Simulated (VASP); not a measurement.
# CuPd (Cmmm) in VASP: a series of runs

The runs below take CuPd through single point, relaxation of cell and atoms, with PBEsol.

All numbers are computed with VASP 6.6.1; they aren't measurements. Logs are shortened: lines on timing, memory, paths and dates and some standing lists are left out, and cuts for length are marked.

### 1 The cell of the first run

It takes space group Cmmm (No. 65, orthorhombic). Conventional cell: a = 2.796 Å, b = 4.450 Å, c = 4.261 Å, α = 90.00°, β = 90.00°, γ = 90.00°. Cu (site symmetry mmm) has 8 Pd at 2.55 to 3.08 Å and 6 Cu at 2.63 to 2.80 Å within 3.4 Å. Pd (site symmetry mmm) has 8 Cu at 2.55 to 3.08 Å and 6 Pd at 2.63 to 2.80 Å within 3.4 Å.

### 2 Single point, PBEsol

Input file INCAR:

```
PREC = Accurate
ENCUT = 520
EDIFF = 1E-6
ISMEAR = -1
SIGMA = 0.1
LREAL = False
LASPH = True
NELM = 60
ALGO = Normal
ISIF = 2
LWAVE = False
LCHARG = False
GGA = PS
NBANDS = 18
```

Input file KPOINTS:

```
Automatic mesh
0
Gamma
  8 8 5
```

Input file POSCAR:

```
CuPd
1.0
    1.3981665610     -2.2247630335      0.0000000000
    1.3981665610      2.2247630335      0.0000000000
    0.0000000000      0.0000000000      4.2608304280
Cu Pd
1 1
Direct
    0.0000000000      0.0000000000      0.0000000000
    0.5000000000      0.5000000000      0.5000000000
```

Potentials or basis: VASP PAW PBE potentials, release 64 (Cu, Pd).

Launch:

```
> cat potpaw_PBE.64/Cu/POTCAR potpaw_PBE.64/Pd/POTCAR > POTCAR
> mpirun -np 1 vasp_std > vasp.out
```

OUTCAR:

```text
PREC = Accurate
   ENCUT = 520
   EDIFF = 1E-6
   ISMEAR = -1
   LREAL = False
   LASPH = True
   NELM = 60
   ISIF = 2
   GGA = PS

 ion  position               nearest neighbor table
   1  0.000  0.000  0.000-   2 2.55   2 2.55   2 2.55   2 2.55   2 3.08   2 3.08   2 3.08   2 3.08

   2  0.500  0.500  0.500-   1 2.55   1 2.55   1 2.55   1 2.55   1 3.08   1 3.08   1 3.08   1 3.08

  LATTYP: Found a base centered orthorhombic cell.
 ALAT       =     2.7963331220
 B/A-ratio  =     1.5912002873
 C/A-ratio  =     1.5237206163

  Lattice vectors:

 A1 = (   1.3981665610,  -2.2247630335,   0.0000000000)
 A2 = (   1.3981665610,   2.2247630335,   0.0000000000)
 A3 = (   0.0000000000,   0.0000000000,   4.2608304280)

Analysis of symmetry for initial positions (statically):
=====================================================================
 Subroutine PRICEL returns:
 Original cell was already a primitive cell.

 Routine SETGRP: Setting up the symmetry group for a
 base centered orthorhombic supercell.

 Subroutine GETGRP returns: Found  8 space group operations
 (whereof  8 operations were pure point group operations)
 out of a pool of  8 trial point group operations.

The static configuration has the point symmetry D_2h.

Analysis of symmetry for dynamics (positions and initial velocities):
=====================================================================
 Subroutine PRICEL returns:
 Original cell was already a primitive cell.

 Routine SETGRP: Setting up the symmetry group for a
 base centered orthorhombic supercell.

 Subroutine GETGRP returns: Found  8 space group operations
 (whereof  8 operations were pure point group operations)
 out of a pool of  8 trial point group operations.

The dynamic configuration has the point symmetry D_2h.

 Subroutine INISYM returns: Found  8 space group operations
 (whereof  8 operations are pure point group operations),
 and found     1 'primitive' translations

----------------------------------------------------------------------------------------

                                     Primitive cell

  volume of cell :      26.5074

  direct lattice vectors                    reciprocal lattice vectors
     1.398166561 -2.224763033  0.000000000     0.357611184 -0.224743037  0.000000000
     1.398166561  2.224763033  0.000000000     0.357611184  0.224743037  0.000000000
     0.000000000  0.000000000  4.260830428     0.000000000  0.000000000  0.234696033

  length of vectors
     2.627630166  2.627630166  4.260830428     0.422368550  0.422368550  0.234696033

  position of ions in fractional coordinates (direct lattice)
     0.000000000  0.000000000  0.000000000
     0.500000000  0.500000000  0.500000000

  ion indices of the primitive-cell ions
   primitive index   ion index
                 1           1
                 2           2

----------------------------------------------------------------------------------------

 KPOINTS: Automatic mesh

Automatic generation of k-mesh.
 Grid dimensions read from file:
 generate k-points for:    8    8    5

 Generating k-lattice:

  Cartesian coordinates                     Fractional coordinates (reciprocal lattice)
     0.044701398 -0.028092880  0.000000000     0.125000000 -0.000000000  0.000000000
     0.044701398  0.028092880  0.000000000    -0.000000000  0.125000000  0.000000000
     0.000000000  0.000000000  0.046939207     0.000000000  0.000000000  0.200000000

  Length of vectors
     0.052796069  0.052796069  0.046939207

  Shift w.r.t. Gamma in fractional coordinates (k-lattice)
     0.000000000  0.000000000  0.000000000

 Subroutine IBZKPT returns following result:
 ===========================================

 Found     63 irreducible k-points:

 Following reciprocal coordinates:
            Coordinates               Weight
  0.000000  0.000000  0.000000      1.000000
  0.125000  0.000000  0.000000      4.000000
  0.250000  0.000000  0.000000      4.000000
  0.375000  0.000000  0.000000      4.000000
  0.500000  0.000000  0.000000      2.000000
  0.125000  0.125000  0.000000      2.000000
[... 16 lines left out ...]
  0.125000  0.000000  0.200000      8.000000
  0.250000  0.000000  0.200000      8.000000
 [... further k-points ...]
   k-points           NKPTS =     63   k-points in BZ     NKDIM =     63   number of bands    NBANDS=     18
   number of dos      NEDOS =    301   number of ions     NIONS =      2
   total plane-waves  NPLWV =  12800
   dimension x,y,z NGX =    20 NGY =   20 NGZ =   32
   dimension x,y,z NGXF=    40 NGYF=   40 NGZF=   64
   ions per type =               1   1
   NGX,Y,Z   is equivalent  to a cutoff of  12.65, 12.65, 12.49 a.u.
   NGXF,Y,Z  is equivalent  to a cutoff of  25.31, 25.31, 24.97 a.u.
 SYSTEM =  unknown system
   PREC   = accura    normal or accurate (medium, high low for compatibility)
   ISTART =      0    job   : 0-new  1-cont  2-samecut
   ICHARG =      2    charge: 1-file 2-atom 10-const
   ISPIN  =      1    spin polarized calculation?
   LNONCOLLINEAR =      F non collinear calculations
   LSORBIT =      F    spin-orbit coupling
   LASPH  =      T    aspherical Exc in radial PAW
   ENCUT  =  520.0 eV  38.22 Ry    6.18 a.u.   4.89  4.89  7.92*2*pi/ulx,y,z
   NELM   =     60;   NELMIN=  2; NELMDL= -5     # of ELM steps
   EDIFF  = 0.1E-05   stopping-criterion for ELM
   LREAL  =      F    real-space projection
   EDIFFG = 0.1E-04   stopping-criterion for IOM
   NSW    =      0    number of steps for IOM
   IBRION =     -1    ionic relax: 0-MD 1-quasi-New 2-CG
   NFREE  =      0    steps in history (QN), initial steepest desc. (CG)
   ISIF   =      2    stress and relaxation
   ISYM   =      2    0-nonsym 1-usesym 2-fastsym
   POTIM  = 0.5000    time-step for ionic-motion
   TEBEG  =    0.0;   TEEND  =   0.0 temperature during run
   PSTRESS=    0.0 pullay stress
   NELECT =      21.0000    total number of electrons
   NUPDOWN=      -1.0000    fix difference up-down
   EMIN   =  10.00;   EMAX   =-10.00  energy-range for DOS
   EFERMI =   0.00;   METHOD = LEGACY
   ISMEAR =    -1;   SIGMA  =   0.10  broadening in eV -4-tet -1-fermi 0-gaus
   EFERMI_NEDOS =   21; number of points for ismear=-14 and -15
   IALGO  =     38    algorithm
   IMIX   =      4    mixing-type and parameters
     AMIX     =   0.40;   BMIX     =  1.00
     AMIX_MAG =   1.60;   BMIX_MAG =  1.00
  volume/ion in A,a.u.               =      13.25        89.44
  Fermi-wavevector in a.u.,A,eV,Ry     =   1.514813  2.862581 31.220714  2.294658
  Thomas-Fermi vector in A             =   2.624420
   LORBIT       =      0    0 simple, 1 ext, 2 COOP (PROOUT), +10 PAW based schemes
   GGA     = PS    functional components
   LHFCALC =     F    Hartree Fock is set to
   AEXX    =    0.0000 exact exchange contribution
   IVDW    =     0    specifies the selected vdW correction
   LEPSILON=     F    determine dielectric tensor
   LRPA    =     F    only Hartree local field effects (RPA)
 non-spin polarized calculation
  energy-cutoff  :      520.00
  volume of cell :       26.51
 maximum number of plane-waves:       726
   NGX =  9   NGY =  9   NGZ = 15

 number of electron      21.0000008 magnetization

 Free energy of the ion-electron system (eV)
  ---------------------------------------------------
  ext. energy  EPLUGINS =         0.00000000
  ---------------------------------------------------
  free energy    TOTEN  =       -10.32692730 eV

  energy without entropy =      -10.28414118  energy(sigma->0) =      -10.30553424

 E-fermi :   8.5271     XC(G=0): -13.1586

 val. band max:        8.5132441543   @ k =  -0.3750   0.2500   0.2000
 cond. band min:       8.5492964579   @ k =  -0.3750   0.1250   0.2000
 fundamental gap:      0.0360523036
 Fermi energy:         8.5271291431

 k-point     1 :       0.0000    0.0000    0.0000
  band No.  band energies     occupation
      1       0.4324      2.00000
      2       3.3210      2.00000
      3       5.0808      2.00000
      4       5.5101      2.00000
      5       5.8794      2.00000
      6       6.2765      2.00000
[... 10 lines left out ...]
     17      30.1175      0.00000
     18      31.7558      0.00000

 k-point     2 :       0.1250    0.0000    0.0000
  band No.  band energies     occupation
      1       0.8991      2.00000
      2       3.6627      2.00000
      3       5.0273      2.00000
      4       5.6252      2.00000
      5       5.7755      2.00000
      6       6.3053      2.00000
[... 10 lines left out ...]
     17      29.6266      0.00000
     18      30.6759      0.00000

 k-point     3 :       0.2500    0.0000    0.0000
  band No.  band energies     occupation
      1       2.1509      2.00000
      2       4.1526      2.00000
      3       5.0738      2.00000
      4       5.2203      2.00000
      5       5.6982      2.00000
      6       5.9611      2.00000
[... 10 lines left out ...]
     17      26.9550      0.00000
     18      28.7843      0.00000

 k-point     4 :       0.3750    0.0000    0.0000
  band No.  band energies     occupation
      1       3.3630      2.00000
      2       4.2838      2.00000
      3       4.5521      2.00000
      4       5.4516      2.00000
      5       5.7266      2.00000
      6       5.8217      2.00000
[... 10 lines left out ...]
     17      24.8248      0.00000
     18      25.7745      0.00000

 k-point     5 :       0.5000    0.0000    0.0000
  band No.  band energies     occupation
      1       3.4111      2.00000
      2       4.3085      2.00000
      3       4.9824      2.00000
      4       5.3193      2.00000
      5       5.6425      2.00000
      6       6.0435      2.00000
[... 10 lines left out ...]
     17      24.6261      0.00000
     18      24.8077      0.00000

 k-point     6 :       0.1250    0.1250    0.0000
  band No.  band energies     occupation
      1       1.7255      2.00000
      2       4.2343      2.00000
      3       4.7665      2.00000
      4       5.5538      2.00000
      5       5.9328      2.00000
      6       6.1334      2.00000
[... 10 lines left out ...]
     17      29.3609      0.00000
     18      29.9477      0.00000

 k-point     7 :       0.2500    0.1250    0.0000
  band No.  band energies     occupation
      1       3.1217      2.00000
      2       4.3575      2.00000
      3       4.9460      2.00000
      4       5.2462      2.00000
      5       5.9272      2.00000
      6       5.9466      2.00000
[... 10 lines left out ...]
     17      26.3367      0.00000
     18      28.3239      0.00000

 k-point     8 :       0.3750    0.1250    0.0000
  band No.  band energies     occupation
      1       3.7938      2.00000
      2       4.4867      2.00000
      3       4.7144      2.00000
      4       5.5370      2.00000
      5       5.6627      2.00000
      6       5.9915      2.00000
[... 10 lines left out ...]
     17      22.3747      0.00000
     18      27.7936      0.00000
[... 229 lines left out ...]
     17      24.7878      0.00000
     18      25.7450      0.00000

 k-point    20 :      -0.3750    0.3750    0.0000
  band No.  band energies     occupation
      1       3.0196      2.00000
      2       3.9760      2.00000
      3       4.0132      2.00000
      4       5.3092      2.00000
      5       6.6066      2.00000
      6       6.8453      2.00000
[... 10 lines left out ...]
     17      25.7433      0.00000
     18      27.2503      0.00000

 k-point    21 :       0.5000    0.5000    0.0000
  band No.  band energies     occupation
      1       2.9225      2.00000
      2       3.6878      2.00000
      3       4.1514      2.00000
      4       5.2142      2.00000
      5       6.8040      2.00000
      6       7.3274      1.99999
[... 10 lines left out ...]
     17      24.2426      0.00000
     18      26.4228      0.00000

 k-point    22 :       0.0000    0.0000    0.2000
  band No.  band energies     occupation
      1       0.8118      2.00000
      2       3.3087      2.00000
      3       5.1254      2.00000
      4       5.5662      2.00000
      5       6.0763      2.00000
      6       6.2236      2.00000
[... 10 lines left out ...]
     17      29.8583      0.00000
     18      30.6389      0.00000

 k-point    23 :       0.1250    0.0000    0.2000
  band No.  band energies     occupation
      1       1.2605      2.00000
      2       3.6636      2.00000
      3       5.0648      2.00000
      4       5.5630      2.00000
      5       5.9978      2.00000
      6       6.2835      2.00000
[... 10 lines left out ...]
     17      29.1423      0.00000
     18      29.5937      0.00000

 k-point    24 :       0.2500    0.0000    0.2000
  band No.  band energies     occupation
      1       2.3989      2.00000
      2       4.0922      2.00000
      3       4.9929      2.00000
      4       5.4498      2.00000
      5       5.4983      2.00000
      6       6.0585      2.00000
[... 10 lines left out ...]
     17      27.3157      0.00000
     18      29.8689      0.00000

 [... further k-points ...]

------------------------ aborting loop because EDIFF is reached ----------------------------------------

  FORCE on cell =-STRESS in cart. coord.  units (eV):
  Direction    XX          YY          ZZ          XY          YZ          ZX
  --------------------------------------------------------------------------------------
  -------------------------------------------------------------------------------------
  Total        0.0151424     -0.0080458      0.0270219     -0.0000000      0.0000000      0.0000000
  in kB        0.9152474     -0.4863088      1.6332763     -0.0000000      0.0000000      0.0000000
  external PRESSURE =       0.6874049 kB  Pullay stress =       0.0000000 kB

 VOLUME and BASIS-vectors are now :
 -----------------------------------------------------------------------------
  energy-cutoff  :      520.00
  volume of cell :       26.51
      direct lattice vectors                 reciprocal lattice vectors
     1.398166561 -2.224763033  0.000000000     0.357611184 -0.224743037  0.000000000
     1.398166561  2.224763033  0.000000000     0.357611184  0.224743037  0.000000000
     0.000000000  0.000000000  4.260830428     0.000000000  0.000000000  0.234696033

 POSITION                                       TOTAL-FORCE (eV/Angst)
 -----------------------------------------------------------------------------------
      0.00000      0.00000      0.00000        -0.000000     -0.000000      0.000000
      1.39817      0.00000      2.13042         0.000000      0.000000      0.000000
 -----------------------------------------------------------------------------------
    total drift:                                0.000000      0.000000      0.000000

  FREE ENERGIE OF THE ION-ELECTRON SYSTEM (eV)
  ---------------------------------------------------
  free  energy   TOTEN  =       -10.3269272985 eV

  energy  without entropy=      -10.2841411811  energy(sigma->0) =      -10.30553424
```

It took 53 s on 1 thread of AMD EPYC 7R43 (Zen 3), shared host; peak memory 0.12 GiB.

What came out:

| Item | Value |
| --- | --- |
| Free energy | -10.3269 eV |
| Pressure | 0.1 GPa |

Levels at points of the mesh, in eV from the Fermi level:
| k point | band 8 | band 9 | band 10 | band 11 | band 12 | band 13 | band 14 | band 15 |
| --- | --- | --- | --- | --- | --- | --- | --- | --- |
| (0.00, 0.00, 0.00) | -1.64 | -1.54 | -0.67 | -0.06 | 0.44 | 6.32 | 16.72 | 18.75 |
| (0.50, 0.00, 0.00) | -1.30 | -1.21 | 0.07 | 1.25 | 3.06 | 9.36 | 9.98 | 11.74 |
| (0.50, 0.50, 0.00) | -0.40 | -0.36 | -0.21 | 0.45 | 5.38 | 7.57 | 8.05 | 10.97 |

Caveat: the PAW data sets were made with another functional, which shifts forces and pressure a little.

### 3 Relaxation of cell and atoms, PBEsol

This run uses another cell than the first one, of 13.96 Å³/atom, 1.053 times its volume.

Input file INCAR:

```
  PREC = Accurate
  ENCUT = 600
  EDIFF = 1E-6
  ISMEAR = -1
  SIGMA = 0.1
  LREAL = False
  LASPH = True
  NELM = 80
  ALGO = Normal
  ISIF = 3
  LWAVE = False
  LCHARG = False
  GGA = PS
  IBRION = 2
  NSW = 80
  EDIFFG = -0.02
```

Input file KPOINTS:

```
regular mesh
0
Gamma
  8 8 5
```

Input file POSCAR:

```
CuPd
1.0
    1.5173270000     -2.1969700000      0.0000000000
    1.5173270000      2.1969700000      0.0000000000
    0.0000000000      0.0000000000      4.1879990000
Cu Pd
1 1
Direct
    0.0000000000      0.0000000000      0.0000000000
    0.5000000000      0.5000000000      0.5000000000
```

Potentials or basis: VASP PAW PBE potentials, release 64 (Cu, Pd).

Launch:

```
> cat potpaw_PBE.64/Cu/POTCAR potpaw_PBE.64/Pd/POTCAR > POTCAR
> mpirun -np 1 vasp_std > vasp.out
```

Wall time 7.7 min (1 thread of AMD EPYC 7R43 (Zen 3), shared host); peak memory 0.15 GiB.

The run converged. Its results:

```
Free energy                            : -10.3280 eV
Relaxed volume                         : 13.26 Å³/atom
Relaxed cell                           : a = 2.627 Å, b = 2.627 Å, c = 4.260 Å, α = 90.00°, β = 90.00°, γ = 115.55°
Space group after relaxing (to 0.05 Å) : Cmmm (No. 65)
Energy gained by relaxing              : 23.8 meV/atom
Ionic steps                            : 21
Pressure after relaxing                : 0.0 GPa
```

Stress tensor (GPa, compression positive):
```
-0.06  0.00  0.00
 0.00  0.08  0.00
 0.00  0.00 -0.05
```

Step by step:
| step | energy change (eV) | largest force (eV/Å) | pressure (GPa) | volume (Å³) |
| --- | --- | --- | --- | --- |
| 1 | 0.0000 | 0.0000 | -8.32 | 27.92 |
| 2 | 0.0080 | 0.0000 | 11.25 | 25.09 |
| 3 | -0.0384 | 0.0000 | -0.14 | 26.52 |
| 4 | -0.0384 | 0.0000 | 0.04 | 26.49 |
| 5 | -0.0387 | 0.0000 | 0.01 | 26.49 |
| 6 | -0.0396 | 0.0000 | 0.15 | 26.49 |
| 7 | -0.0416 | 0.0000 | 0.16 | 26.48 |
| 8 | -0.0453 | 0.0000 | 0.46 | 26.45 |
| 9 | -0.0360 | 0.0000 | 1.90 | 26.31 |
| 10 | -0.0460 | 0.0000 | 0.60 | 26.44 |
| 11 | -0.0462 | 0.0000 | 0.86 | 26.41 |
| 12 | -0.0462 | 0.0000 | 0.82 | 26.42 |
| 13 | -0.0464 | 0.0000 | 0.68 | 26.43 |
| 14 | -0.0467 | 0.0000 | 0.50 | 26.46 |
| 15 | -0.0468 | 0.0000 | 0.17 | 26.52 |
| 16 | -0.0469 | 0.0000 | 0.13 | 26.50 |
| 17 | -0.0469 | 0.0000 | 0.20 | 26.50 |
| 18 | -0.0470 | 0.0000 | 0.16 | 26.50 |
| 19 | -0.0473 | 0.0000 | 0.21 | 26.50 |
| 20 | -0.0476 | 0.0000 | 0.11 | 26.51 |
| 21 | -0.0476 | 0.0000 | -0.01 | 26.52 |

Final structure:
```cif
data_structure
_symmetry_space_group_name_H-M 'P 1'
_symmetry_Int_Tables_number 1
_cell_length_a 2.6267
_cell_length_b 2.6267
_cell_length_c 4.2597
_cell_angle_alpha 90.000
_cell_angle_beta 90.000
_cell_angle_gamma 115.550
_cell_volume 26.52
loop_
_atom_site_label
_atom_site_type_symbol
_atom_site_fract_x
_atom_site_fract_y
_atom_site_fract_z
_atom_site_occupancy
Cu1 Cu 0.00000 0.00000 0.00000 1
Pd1 Pd 0.50000 0.50000 0.50000 1
```

Levels at points of the mesh, in eV from the Fermi level:
| k point | band 8 | band 9 | band 10 | band 11 | band 12 | band 13 | band 14 |
| --- | --- | --- | --- | --- | --- | --- | --- |
| (0.00, 0.00, 0.00) | -1.63 | -1.54 | -0.67 | -0.06 | 0.45 | 6.33 | 16.70 |
| (0.50, 0.00, 0.00) | -1.30 | -1.21 | 0.06 | 1.24 | 3.06 | 9.35 | 9.97 |
| (0.50, 0.50, 0.00) | -0.40 | -0.36 | -0.19 | 0.46 | 5.40 | 7.59 | 8.07 |

Caveat: the PAW data sets were made with another functional, which shifts forces and pressure a little.
